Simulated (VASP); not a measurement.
# ScF3 (P4/mmm) in VASP: notebook, part 2 of 2

VASP 6.6.1. The steps go on from the part before.

### Step 3. Single point, r2SCAN (strain -0.050 along x and y, +0.050 along z)

POSCAR

```
ScF3
1.0
    3.8118275000      0.0000000000      0.0000000000
    0.0000000000      3.8118275000      0.0000000000
    0.0000000000      0.0000000000      4.2130725000
Sc F
1 3
Direct
    0.0000000000      0.0000000000      0.0000000000
    0.5000000000      0.0000000000      0.0000000000
    0.0000000000      0.5000000000      0.0000000000
    0.0000000000      0.0000000000      0.5000000000
```

INCAR.step1

```
ALGO = Normal ; EDIFF = 1E-4
ENCUT = 520 ; GGA = PE
ISMEAR = 0 ; LASPH = T
LCHARG = F ; LREAL = F
LWAVE = T ; NBANDS = 24
NELM = 60 ; PREC = Accurate
SIGMA = 0.05
```

INCAR.step2

```
ALGO = Normal ; EDIFF = 1E-7
ENCUT = 520 ; ISIF = 2
ISMEAR = 0 ; ISTART = 1
LASPH = T ; LCHARG = F
LMIXTAU = T ; LREAL = F
LWAVE = F ; METAGGA = R2SCAN
NBANDS = 24 ; NELM = 60
PREC = Accurate ; SIGMA = 0.05
```

KPOINTS

```
k-points
0
Gamma
  6 6 6
```

Potentials or basis: VASP PAW PBE potentials, release 64 (Sc_sv, F).

Command:

```sh
cat potpaw_PBE.64/Sc_sv/POTCAR potpaw_PBE.64/F/POTCAR > POTCAR
cp INCAR.step1 INCAR
mpirun -np 1 vasp_std > vasp.out
cp INCAR.step2 INCAR
mpirun -np 1 vasp_std > vasp.out
```

OUTCAR:

```text
EDIFF = 1E-7
   ENCUT = 520
   ISIF = 2
   ISMEAR = 0
   ISTART = 1
   LASPH = T
   LREAL = F
   METAGGA = R2SCAN
   NELM = 60
   PREC = Accurate

 ion  position               nearest neighbor table
   1  0.000  0.000  0.000-   2 1.91   3 1.91   3 1.91   2 1.91   4 2.11   4 2.11
   2  0.500  0.000  0.000-   1 1.91   1 1.91
   3  0.000  0.500  0.000-   1 1.91   1 1.91
   4  0.000  0.000  0.500-   1 2.11   1 2.11

  LATTYP: Found a simple tetragonal cell.
 ALAT       =     3.8118275000
 C/A-ratio  =     1.1052631579

  Lattice vectors:

 A1 = (   3.8118275000,   0.0000000000,   0.0000000000)
 A2 = (   0.0000000000,   3.8118275000,   0.0000000000)
 A3 = (   0.0000000000,   0.0000000000,   4.2130725000)

Analysis of symmetry for initial positions (statically):
=====================================================================
 Subroutine PRICEL returns:
 Original cell was already a primitive cell.

 Routine SETGRP: Setting up the symmetry group for a
 simple tetragonal supercell.

 Subroutine GETGRP returns: Found 16 space group operations
 (whereof 16 operations were pure point group operations)
 out of a pool of 16 trial point group operations.

The static configuration has the point symmetry D_4h.

Analysis of symmetry for dynamics (positions and initial velocities):
=====================================================================
 Subroutine PRICEL returns:
 Original cell was already a primitive cell.

 Routine SETGRP: Setting up the symmetry group for a
 simple tetragonal supercell.

 Subroutine GETGRP returns: Found 16 space group operations
 (whereof 16 operations were pure point group operations)
 out of a pool of 16 trial point group operations.

The dynamic configuration has the point symmetry D_4h.

 Subroutine INISYM returns: Found 16 space group operations
 (whereof 16 operations are pure point group operations),
 and found     1 'primitive' translations

----------------------------------------------------------------------------------------

                                     Primitive cell

  volume of cell :      61.2161

  direct lattice vectors                    reciprocal lattice vectors
     3.811827500  0.000000000  0.000000000     0.262341357  0.000000000  0.000000000
     0.000000000  3.811827500  0.000000000     0.000000000  0.262341357  0.000000000
     0.000000000  0.000000000  4.213072500     0.000000000  0.000000000  0.237356466

  length of vectors
     3.811827500  3.811827500  4.213072500     0.262341357  0.262341357  0.237356466

  position of ions in fractional coordinates (direct lattice)
     0.000000000  0.000000000  0.000000000
     0.500000000  0.000000000  0.000000000
     0.000000000  0.500000000  0.000000000
     0.000000000  0.000000000  0.500000000

  ion indices of the primitive-cell ions
   primitive index   ion index
                 1           1
                 2           2
                 3           3
                 4           4

----------------------------------------------------------------------------------------

 KPOINTS: k-points

Automatic generation of k-mesh.
 Grid dimensions read from file:
 generate k-points for:    6    6    6

 Generating k-lattice:

  Cartesian coordinates                     Fractional coordinates (reciprocal lattice)
     0.043723560  0.000000000  0.000000000     0.166666667  0.000000000  0.000000000
     0.000000000  0.043723560  0.000000000     0.000000000  0.166666667  0.000000000
     0.000000000  0.000000000  0.039559411     0.000000000  0.000000000  0.166666667

  Length of vectors
     0.043723560  0.043723560  0.039559411

  Shift w.r.t. Gamma in fractional coordinates (k-lattice)
     0.000000000  0.000000000  0.000000000

 Subroutine IBZKPT returns following result:
 ===========================================

 Found     40 irreducible k-points:

 Following reciprocal coordinates:
            Coordinates               Weight
  0.000000  0.000000  0.000000      1.000000
  0.166667  0.000000  0.000000      4.000000
  0.333333  0.000000  0.000000      4.000000
  0.500000  0.000000  0.000000      2.000000
  0.166667  0.166667  0.000000      4.000000
  0.333333  0.166667  0.000000      8.000000
[... 16 lines left out ...]
  0.333333  0.000000  0.333333      8.000000
  0.500000  0.000000  0.333333      4.000000
 [... further k-points ...]
   k-points           NKPTS =     40   k-points in BZ     NKDIM =     40   number of bands    NBANDS=     24
   number of dos      NEDOS =    301   number of ions     NIONS =      4
   total plane-waves  NPLWV =  25088
   dimension x,y,z NGX =    28 NGY =   28 NGZ =   32
   dimension x,y,z NGXF=    56 NGYF=   56 NGZF=   64
   ions per type =               1   3
   NGX,Y,Z   is equivalent  to a cutoff of  12.21, 12.21, 12.63 a.u.
   NGXF,Y,Z  is equivalent  to a cutoff of  24.42, 24.42, 25.25 a.u.
 SYSTEM =  unknown system
   PREC   = accura    normal or accurate (medium, high low for compatibility)
   ISTART =      1    job   : 0-new  1-cont  2-samecut
   ICHARG =      0    charge: 1-file 2-atom 10-const
   ISPIN  =      1    spin polarized calculation?
   LNONCOLLINEAR =      F non collinear calculations
   LSORBIT =      F    spin-orbit coupling
   LASPH  =      T    aspherical Exc in radial PAW
   ENCUT  =  520.0 eV  38.22 Ry    6.18 a.u.   7.09  7.09  7.83*2*pi/ulx,y,z
   NELM   =     60;   NELMIN=  2; NELMDL=  0     # of ELM steps
   EDIFF  = 0.1E-06   stopping-criterion for ELM
   LREAL  =      F    real-space projection
   EDIFFG = 0.1E-05   stopping-criterion for IOM
   NSW    =      0    number of steps for IOM
   IBRION =     -1    ionic relax: 0-MD 1-quasi-New 2-CG
   NFREE  =      0    steps in history (QN), initial steepest desc. (CG)
   ISIF   =      2    stress and relaxation
   ISYM   =      2    0-nonsym 1-usesym 2-fastsym
   POTIM  = 0.5000    time-step for ionic-motion
   TEBEG  =    0.0;   TEEND  =   0.0 temperature during run
   PSTRESS=    0.0 pullay stress
   NELECT =      32.0000    total number of electrons
   NUPDOWN=      -1.0000    fix difference up-down
   EMIN   =  10.00;   EMAX   =-10.00  energy-range for DOS
   EFERMI =   0.00;   METHOD = LEGACY
   ISMEAR =     0;   SIGMA  =   0.05  broadening in eV -4-tet -1-fermi 0-gaus
   EFERMI_NEDOS =   21; number of points for ismear=-14 and -15
   IALGO  =     38    algorithm
   IMIX   =      4    mixing-type and parameters
     AMIX     =   0.40;   BMIX     =  1.00
     AMIX_MAG =   1.60;   BMIX_MAG =  1.00
  volume/ion in A,a.u.               =      15.30       103.28
  Fermi-wavevector in a.u.,A,eV,Ry     =   1.318772  2.492118 23.662699  1.739159
  Thomas-Fermi vector in A             =   2.448718
   LORBIT       =      0    0 simple, 1 ext, 2 COOP (PROOUT), +10 PAW based schemes
   METAGGA = R2SCAN    functional components
   LHFCALC =     F    Hartree Fock is set to
   AEXX    =    0.0000 exact exchange contribution
   IVDW    =     0    specifies the selected vdW correction
   LEPSILON=     F    determine dielectric tensor
   LRPA    =     F    only Hartree local field effects (RPA)
 non-spin polarized calculation
 Gauss-broadening in eV      SIGMA  =   0.05
  energy-cutoff  :      520.00
  volume of cell :       61.22
 maximum number of plane-waves:      1671
   NGX = 15   NGY = 15   NGZ = 15

 number of electron      31.9999983 magnetization

 Free energy of the ion-electron system (eV)
  ---------------------------------------------------
  ext. energy  EPLUGINS =         0.00000000
  ---------------------------------------------------
  free energy    TOTEN  =       -37.12333210 eV

  energy without entropy =      -37.12333210  energy(sigma->0) =      -37.12333210

 E-fermi :  -3.1485     XC(G=0):  -8.9158

 val. band max:       -3.5248660511   @ k =   0.5000   0.5000   0.5000
 cond. band min:       3.5080994684   @ k =   0.0000   0.0000   0.0000
 fundamental gap:      7.0329655195
 Fermi energy:        -3.1485481890

 k-point     1 :       0.0000    0.0000    0.0000
  band No.  band energies     occupation
      1     -50.9940      2.00000
      2     -28.8601      2.00000
      3     -28.8601      2.00000
      4     -28.5888      2.00000
      5     -25.6283      2.00000
      6     -25.4639      2.00000
[... 637 lines left out ...]
     23      10.0684      0.00000
     24      11.1247      0.00000

 [... further k-points ...]

------------------------ aborting loop because EDIFF is reached ----------------------------------------

  FORCE on cell =-STRESS in cart. coord.  units (eV):
  Direction    XX          YY          ZZ          XY          YZ          ZX
  --------------------------------------------------------------------------------------
  -------------------------------------------------------------------------------------
  Total        7.9121418      7.9121418     -2.9984088      0.0000000      0.0000000      0.0000000
  in kB      207.0805134    207.0805134    -78.4758488      0.0000000      0.0000000      0.0000000
  external PRESSURE =     111.8950593 kB  Pullay stress =       0.0000000 kB

 VOLUME and BASIS-vectors are now :
 -----------------------------------------------------------------------------
  energy-cutoff  :      520.00
  volume of cell :       61.22
      direct lattice vectors                 reciprocal lattice vectors
     3.811827500  0.000000000  0.000000000     0.262341357  0.000000000  0.000000000
     0.000000000  3.811827500  0.000000000     0.000000000  0.262341357  0.000000000
     0.000000000  0.000000000  4.213072500     0.000000000  0.000000000  0.237356466

 POSITION                                       TOTAL-FORCE (eV/Angst)
 -----------------------------------------------------------------------------------
      0.00000      0.00000      0.00000         0.000000      0.000000      0.000000
      1.90591      0.00000      0.00000         0.000000      0.000000      0.000000
      0.00000      1.90591      0.00000         0.000000      0.000000      0.000000
      0.00000      0.00000      2.10654         0.000000      0.000000      0.000000
 -----------------------------------------------------------------------------------
    total drift:                               -0.000000      0.000000     -0.000000

  FREE ENERGIE OF THE ION-ELECTRON SYSTEM (eV)
  ---------------------------------------------------
  free  energy   TOTEN  =       -37.1233321035 eV

  energy  without entropy=      -37.1233321035  energy(sigma->0) =      -37.12333210
```

Run time: 5.4 min. Hardware: 1 thread of Intel Xeon 8259CL, shared host; peak memory 0.2 GiB.

What came out:

- Free energy: -37.1233 eV
- Pressure: 11.2 GPa
- Band gap on the k mesh: 7.03 eV (least direct gap 7.21 eV)

Caveat: the cell differs from its parent crystal (strain -0.050 along x and y, +0.050 along z); the stress differs along the axes, from -8 to 21 GPa; the PAW data sets were made with another functional, which shifts forces and pressure a little. A k mesh can miss the band edges.
